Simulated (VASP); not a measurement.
## HfZrSi2: energy above the fitted minimum against volume, fitted and tested on a withheld row

System: HfZrSi2, 1 Hf, 1 Zr and 2 Si in the cell, space group P4/mmm. It takes the structure of a Materials Project entry for HfZrC2 (space group 123 there), with some of its atoms replaced by other elements, volume scaled by an estimate. From the study “HfZrSi2: structure and properties in VASP”.

Method: Birch-Murnaghan fit, LDA; plane waves and PAW; invented cell (VASP 6.6.1). Spin-orbit coupling is left out, and with elements this heavy it would split and shift bands near the Fermi level. The k-sampling is coarse for a metal, so the Fermi level, pressures and the shape of the cell carry errors. Modes at Γ alone can't show that the crystal is stable at other wave vectors. All values are for a static lattice at zero temperature.

Computed values, one withheld:

```tsv
volume (Å³/atom)	energy above the fitted minimum (eV/atom)
17.288	0.03050
17.655	0.01329
18.023	0.00331
18.391	0.00000
18.759	0.00270
19.127	0.01084
19.494	?
```

**Question.** What energy above the fitted minimum should the row at volume = 19.494 Å³/atom hold? Fit a suitable law to the other rows.

**Law.** Energy against volume follows the Birch–Murnaghan form, which is a polynomial in the Eulerian strain: third order, a cubic in t = (V/18.391)^(−2/3) − 1. In symbols, E = c0 + c1 t + c2 t² + c3 t³, with energy above the fitted minimum in eV/atom.

**Fit.** Least squares on 6 rows gives c0 = -4.8134e-8, c1 = 0.0161792, c2 = 16.8672 and c3 = -0.878901.

```tsv
volume (Å³/atom)	t	computed	fit	computed − fit
17.288	0.042094	0.03050	0.030503	-0.000003
17.655	0.027602	0.01329	0.013279	0.000011
18.023	0.013566	0.00331	0.003322	-0.000012
18.391	0	0.00000	0.000000	0.000000
18.759	-0.013121	0.00270	0.002694	0.000006
19.127	-0.02582	0.01084	0.010843	-0.000003
```

The slope vanishes at t = -4.80e-4, so the minimum lies at V = 18.391 × (1 + t)^(−3/2) = 18.4 Å³/atom. There B = V d²E/dV² = (4/9)(1 + t)² (d²E/dt²) / V = 130 GPa.

**Prediction.** At volume = 19.494 Å³/atom, t = -0.038086, so the law predicts 0.023899 eV/atom. The computed value is 0.02392 eV/atom, 0.000021 above the prediction. The row lies beyond the fitted rows, so this is an extrapolation. The miss is 2.9 times the rms residual of the fit, 0.000007.

Measured cost of this study's runs, whether or not they are used above (VASP, LDA, HfZrSi2, 4 atoms, cutoff 400 eV), all on 2 MPI ranks of Intel Xeon Platinum 8259CL at 2.50GHz (Skylake/Cascade Lake), shared host:

| run | k-mesh | runs | wall time |
| --- | --- | --- | --- |
| cell relaxation | 5×5×3 | 1 | 17 s |
| cell relaxation | 7×7×5 | 1 | 27 s |
| SCF | 7×7×5 | 7 | 8.4 to 13 s each |
| SCF and bands | 7×7×5 | 1 | 38 s |
| SCF and DOS | 11×11×8 | 1 | 37 s |

[Lines on the potential files, build, host, timing and source positions are cut from VASP's logs without a mark.]

[Logs are printed without paths, hosts, clocks, repeated set-up lines and the standing remarks that a program may print on its own settings, such as how far it seeks lower states.]

[Hosts, paths, dates, database ids (printed as entryN), source tags and the programs' standing remarks are cut or masked in the printed files.]

[A measured line is paired with the nearest computed mode of its activity, which favours agreement.]

[In band tables of VASP the shares of atoms and orbitals are scaled to a sum of 1 inside the atoms' spheres.]
